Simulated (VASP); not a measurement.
# GdBi (Fm-3m) in VASP: single point with PBE

Aim: the single point of GdBi with PBE.

Program: VASP 6.6.1. These are calculated values, not measurements. Logs are shortened: lines on timing, memory, paths and dates and some standing lists are left out, and cuts for length are marked.

### 1 Starting point

Symmetry: Fm-3m, No. 225, cubic system. Conventional cell: a = 6.388 Å, b = 6.388 Å, c = 6.388 Å, α = 90.00°, β = 90.00°, γ = 90.00°. Around Gd (site symmetry m-3m) lie 6 Bi at 3.19 Å. Bi (site symmetry m-3m) is surrounded by 6 Gd at 3.19 Å.

The cell is a database's computed one.

### 2 Single point, PBE, collinear spin, typed start

The input, INCAR:

```
PREC = Accurate ; ENCUT = 520
EDIFF = 1E-6 ; ISMEAR = -1
SIGMA = 0.08 ; LREAL = F
LASPH = T ; NELM = 150
ALGO = Normal ; ISIF = 2
LWAVE = F ; LCHARG = T
ISPIN = 2 ; MAGMOM = 7 0
LORBIT = 11 ; LMAXMIX = 6
GGA = PE ; LELF = T
LVHAR = T ; NBANDS = 28
```

The input, KPOINTS:

```
Automatic mesh
0
Gamma
  9 9 9
```

The input, POSCAR:

```
GdBi
1.0
    0.0000000000      3.1941487437      3.1941487437
    3.1941487437      0.0000000000      3.1941487437
    3.1941487437      3.1941487437      0.0000000000
Gd Bi
1 1
Direct
    0.0000000000      0.0000000000      0.0000000000
    0.5000000000      0.5000000000      0.5000000000
```

Potentials or basis: VASP PAW PBE potentials, release 64 (Gd, Bi_d).

Started as:

```console
$ cat potpaw_PBE.64/Gd/POTCAR potpaw_PBE.64/Bi_d/POTCAR > POTCAR
$ mpirun -np 1 vasp_std > vasp.out
```

OUTCAR:

```text
PREC = Accurate
   ENCUT = 520
   EDIFF = 1E-6
   ISMEAR = -1
   LREAL = F
   LASPH = T
   NELM = 150
   ISIF = 2
   ISPIN = 2
   LORBIT = 11
   GGA = PE

 ion  position               nearest neighbor table
   1  0.000  0.000  0.000-   2 3.19   2 3.19   2 3.19   2 3.19   2 3.19   2 3.19
   2  0.500  0.500  0.500-   1 3.19   1 3.19   1 3.19   1 3.19   1 3.19   1 3.19

  LATTYP: Found a face centered cubic cell.
 ALAT       =     6.3882974874

  Lattice vectors:

 A1 = (   0.0000000000,   3.1941487437,   3.1941487437)
 A2 = (   3.1941487437,   0.0000000000,   3.1941487437)
 A3 = (   3.1941487437,   3.1941487437,   0.0000000000)

Analysis of symmetry for initial positions (statically):
=====================================================================
 Subroutine PRICEL returns:
 Original cell was already a primitive cell.

 Routine SETGRP: Setting up the symmetry group for a
 face centered cubic supercell.

 Subroutine GETGRP returns: Found 48 space group operations
 (whereof 48 operations were pure point group operations)
 out of a pool of 48 trial point group operations.

The static configuration has the point symmetry O_h .

Analysis of symmetry for dynamics (positions and initial velocities):
=====================================================================
 Subroutine PRICEL returns:
 Original cell was already a primitive cell.

 Routine SETGRP: Setting up the symmetry group for a
 face centered cubic supercell.

 Subroutine GETGRP returns: Found 48 space group operations
 (whereof 48 operations were pure point group operations)
 out of a pool of 48 trial point group operations.

The dynamic configuration has the point symmetry O_h .

Analysis of structural, dynamic, and magnetic symmetry:
=====================================================================
 Subroutine PRICEL returns:
 Original cell was already a primitive cell.

 Routine SETGRP: Setting up the symmetry group for a
 face centered cubic supercell.

 Subroutine GETGRP returns: Found 48 space group operations
 (whereof 48 operations were pure point group operations)
 out of a pool of 48 trial point group operations.

The overall configuration has the point symmetry O_h .

 Subroutine INISYM returns: Found 48 space group operations
 (whereof 48 operations are pure point group operations),
 and found     1 'primitive' translations

----------------------------------------------------------------------------------------

                                     Primitive cell

  volume of cell :      65.1772

  direct lattice vectors                    reciprocal lattice vectors
     0.000000000  3.194148744  3.194148744    -0.156536229  0.156536229  0.156536229
     3.194148744  0.000000000  3.194148744     0.156536229 -0.156536229  0.156536229
     3.194148744  3.194148744  0.000000000     0.156536229  0.156536229 -0.156536229

  length of vectors
     4.517208474  4.517208474  4.517208474     0.271128702  0.271128702  0.271128702

  position of ions in fractional coordinates (direct lattice)
     0.000000000  0.000000000  0.000000000
     0.500000000  0.500000000  0.500000000

  ion indices of the primitive-cell ions
   primitive index   ion index
                 1           1
                 2           2

----------------------------------------------------------------------------------------

 KPOINTS: Automatic mesh

Automatic generation of k-mesh.
 Grid dimensions read from file:
 generate k-points for:    9    9    9

 Generating k-lattice:

  Cartesian coordinates                     Fractional coordinates (reciprocal lattice)
    -0.017392914  0.017392914  0.017392914     0.111111111  0.000000000  0.000000000
     0.017392914 -0.017392914  0.017392914     0.000000000  0.111111111  0.000000000
     0.017392914  0.017392914 -0.017392914     0.000000000  0.000000000  0.111111111

  Length of vectors
     0.030125411  0.030125411  0.030125411

  Shift w.r.t. Gamma in fractional coordinates (k-lattice)
     0.000000000  0.000000000  0.000000000

 Subroutine IBZKPT returns following result:
 ===========================================

 Found     35 irreducible k-points:

 Following reciprocal coordinates:
            Coordinates               Weight
  0.000000  0.000000  0.000000      1.000000
  0.111111  0.000000  0.000000      8.000000
  0.222222  0.000000  0.000000      8.000000
  0.333333  0.000000  0.000000      8.000000
  0.444444  0.000000  0.000000      8.000000
  0.111111  0.111111  0.000000      6.000000
[... 16 lines left out ...]
 -0.333333  0.333333  0.000000     12.000000
  0.444444  0.444444  0.000000      6.000000
 [... further k-points ...]
   k-points           NKPTS =     35   k-points in BZ     NKDIM =     35   number of bands    NBANDS=     28
   number of dos      NEDOS =    301   number of ions     NIONS =      2
   total plane-waves  NPLWV =  46656
   dimension x,y,z NGX =    36 NGY =   36 NGZ =   36
   dimension x,y,z NGXF=    72 NGYF=   72 NGZF=   72
   ions per type =               1   1
   NGX,Y,Z   is equivalent  to a cutoff of  13.25, 13.25, 13.25 a.u.
   NGXF,Y,Z  is equivalent  to a cutoff of  26.50, 26.50, 26.50 a.u.
 SYSTEM =  unknown system
   PREC   = accura    normal or accurate (medium, high low for compatibility)
   ISTART =      0    job   : 0-new  1-cont  2-samecut
   ICHARG =      2    charge: 1-file 2-atom 10-const
   ISPIN  =      2    spin polarized calculation?
   LNONCOLLINEAR =      F non collinear calculations
   LSORBIT =      F    spin-orbit coupling
   LASPH  =      T    aspherical Exc in radial PAW
   ENCUT  =  520.0 eV  38.22 Ry    6.18 a.u.   8.40  8.40  8.40*2*pi/ulx,y,z
   NELM   =    150;   NELMIN=  2; NELMDL= -5     # of ELM steps
   EDIFF  = 0.1E-05   stopping-criterion for ELM
   LREAL  =      F    real-space projection
   EDIFFG = 0.1E-04   stopping-criterion for IOM
   NSW    =      0    number of steps for IOM
   IBRION =     -1    ionic relax: 0-MD 1-quasi-New 2-CG
   NFREE  =      0    steps in history (QN), initial steepest desc. (CG)
   ISIF   =      2    stress and relaxation
   ISYM   =      2    0-nonsym 1-usesym 2-fastsym
   POTIM  = 0.5000    time-step for ionic-motion
   TEBEG  =    0.0;   TEEND  =   0.0 temperature during run
   PSTRESS=    0.0 pullay stress
   NELECT =      33.0000    total number of electrons
   NUPDOWN=      -1.0000    fix difference up-down
   EMIN   =  10.00;   EMAX   =-10.00  energy-range for DOS
   EFERMI =   0.00;   METHOD = LEGACY
   ISMEAR =    -1;   SIGMA  =   0.08  broadening in eV -4-tet -1-fermi 0-gaus
   EFERMI_NEDOS =   21; number of points for ismear=-14 and -15
   IALGO  =     38    algorithm
   IMIX   =      4    mixing-type and parameters
     AMIX     =   0.40;   BMIX     =  1.00
     AMIX_MAG =   1.60;   BMIX_MAG =  1.00
  volume/ion in A,a.u.               =      32.59       219.92
  Fermi-wavevector in a.u.,A,eV,Ry     =   1.304811  2.465736 23.164358  1.702532
  Thomas-Fermi vector in A             =   2.435722
   LORBIT       =     11    0 simple, 1 ext, 2 COOP (PROOUT), +10 PAW based schemes
   GGA     = PE    functional components
   LHFCALC =     F    Hartree Fock is set to
   AEXX    =    0.0000 exact exchange contribution
   IVDW    =     0    specifies the selected vdW correction
   LEPSILON=     F    determine dielectric tensor
   LRPA    =     F    only Hartree local field effects (RPA)
 spin polarized calculation
  energy-cutoff  :      520.00
  volume of cell :       65.18
 maximum number of plane-waves:      1807
 NGX is ok and might be reduce to    36
   NGX = 17   NGY = 17   NGZ = 17

 number of electron      33.0000011 magnetization       6.9580666

 Free energy of the ion-electron system (eV)
  ---------------------------------------------------
  ext. energy  EPLUGINS =         0.00000000
  ---------------------------------------------------
  free energy    TOTEN  =       -17.45543656 eV

  energy without entropy =      -17.44108572  energy(sigma->0) =      -17.44826114

 E-fermi :   4.8616     XC(G=0):  -9.9110

 val. band max:        4.7303422802   @ k =   0.0000   0.0000   0.0000
 cond. band min:       4.9160266986   @ k =   0.4444   0.4444   0.0000
 fundamental gap:      0.1856844184
 Fermi energy:         4.8616357762

 spin component 1

 k-point     1 :       0.0000    0.0000    0.0000
  band No.  band energies     occupation
      1     -40.5153      1.00000
      2     -17.8753      1.00000
      3     -17.8753      1.00000
      4     -17.8753      1.00000
      5     -17.0064      1.00000
      6     -17.0064      1.00000
[... 20 lines left out ...]
     27      11.0871      0.00000
     28      15.7652      0.00000
[... 683 lines left out ...]
 k-point    24 :       0.4444    0.4444    0.0000
  band No.  band energies     occupation
      1     -40.5120      1.00000
      2     -17.9554      1.00000
      3     -17.9045      1.00000
      4     -17.9045      1.00000
      5     -16.9997      1.00000
      6     -16.9922      1.00000
[... 20 lines left out ...]
     27      14.6917      0.00000
     28      14.7073      0.00000

 [... further k-points ...]

 spin component 2

 k-point     1 :       0.0000    0.0000    0.0000
  band No.  band energies     occupation
      1     -37.3992      1.00000
      2     -17.0175      1.00000
      3     -17.0175      1.00000
      4     -16.9653      1.00000
      5     -16.9653      1.00000
      6     -16.9653      1.00000
[... 20 lines left out ...]
     27      11.3350      0.00000
     28      16.3182      0.00000
[... 683 lines left out ...]
 k-point    24 :       0.4444    0.4444    0.0000
  band No.  band energies     occupation
      1     -37.3943      1.00000
      2     -17.0212      1.00000
      3     -17.0108      1.00000
      4     -16.9706      1.00000
      5     -16.9504      1.00000
      6     -16.9504      1.00000
[... 20 lines left out ...]
     27      14.9109      0.00000
     28      15.5415      0.00000

 [... further k-points ...]

------------------------ aborting loop because EDIFF is reached ----------------------------------------

  FORCE on cell =-STRESS in cart. coord.  units (eV):
  Direction    XX          YY          ZZ          XY          YZ          ZX
  --------------------------------------------------------------------------------------
  -------------------------------------------------------------------------------------
  Total        0.1695953      0.1695953      0.1695953     -0.0000000      0.0000000     -0.0000000
  in kB        4.1689719      4.1689719      4.1689719     -0.0000000      0.0000000     -0.0000000
  external PRESSURE =       4.1689719 kB  Pullay stress =       0.0000000 kB

 VOLUME and BASIS-vectors are now :
 -----------------------------------------------------------------------------
  energy-cutoff  :      520.00
  volume of cell :       65.18
      direct lattice vectors                 reciprocal lattice vectors
     0.000000000  3.194148744  3.194148744    -0.156536229  0.156536229  0.156536229
     3.194148744  0.000000000  3.194148744     0.156536229 -0.156536229  0.156536229
     3.194148744  3.194148744  0.000000000     0.156536229  0.156536229 -0.156536229

 POSITION                                       TOTAL-FORCE (eV/Angst)
 -----------------------------------------------------------------------------------
      0.00000      0.00000      0.00000         0.000000      0.000000     -0.000000
      3.19415      3.19415      3.19415         0.000000      0.000000      0.000000
 -----------------------------------------------------------------------------------
    total drift:                                0.000000      0.000000      0.000000

  FREE ENERGIE OF THE ION-ELECTRON SYSTEM (eV)
  ---------------------------------------------------
  free  energy   TOTEN  =       -17.4554365612 eV

  energy  without entropy=      -17.4410857174  energy(sigma->0) =      -17.44826114

 total charge

# of ion       s       p       d       f       tot
--------------------------------------------------
    1        2.026   5.603   0.493   7.048  15.169
    2        1.432   1.742   9.880   0.000  13.054
--------------------------------------------------
tot          3.458   7.345  10.372   7.048  28.223

 magnetization (x)

# of ion       s       p       d       f       tot
--------------------------------------------------
    1       -0.005  -0.083   0.081   6.764   6.756
    2       -0.005  -0.053   0.004   0.000  -0.054
--------------------------------------------------
tot         -0.009  -0.136   0.084   6.764   6.702
```

Run time: 5.3 min. Hardware: 1 thread of Intel Xeon Platinum 8488C (Sapphire Rapids), shared host; peak memory 0.32 GiB.

What came out:

- Free energy: -17.4554 eV
- Pressure: 0.4 GPa
- Band gap on the k mesh: none (metal or under the smearing width)
- Net moment: 6.96 μB per cell
- Site moments: Gd +6.76; Bi -0.05 μB
- Valence electrons inside the program's atomic spheres: Gd 15.17; Bi 13.05

Levels at points of the mesh, in eV from the Fermi level:
Spin up:
| k point | band 18 | band 19 | band 20 | band 21 | band 22 | band 23 |
| --- | --- | --- | --- | --- | --- | --- |
| (0.00, 0.00, 0.00) | 1.00 | 1.00 | 1.00 | 1.03 | 1.03 | 1.03 |
Spin down:
```
           k point  band 11  band 12  band 13  band 14  band 15  band 16
(0.00, 0.00, 0.00)    -0.13    -0.13    -0.13     0.40     0.54     0.54
```

Caveat: spin-orbit coupling is left out, which moves the levels of the heavy elements; without U or exact exchange the f levels are misplaced, which can shift volumes.
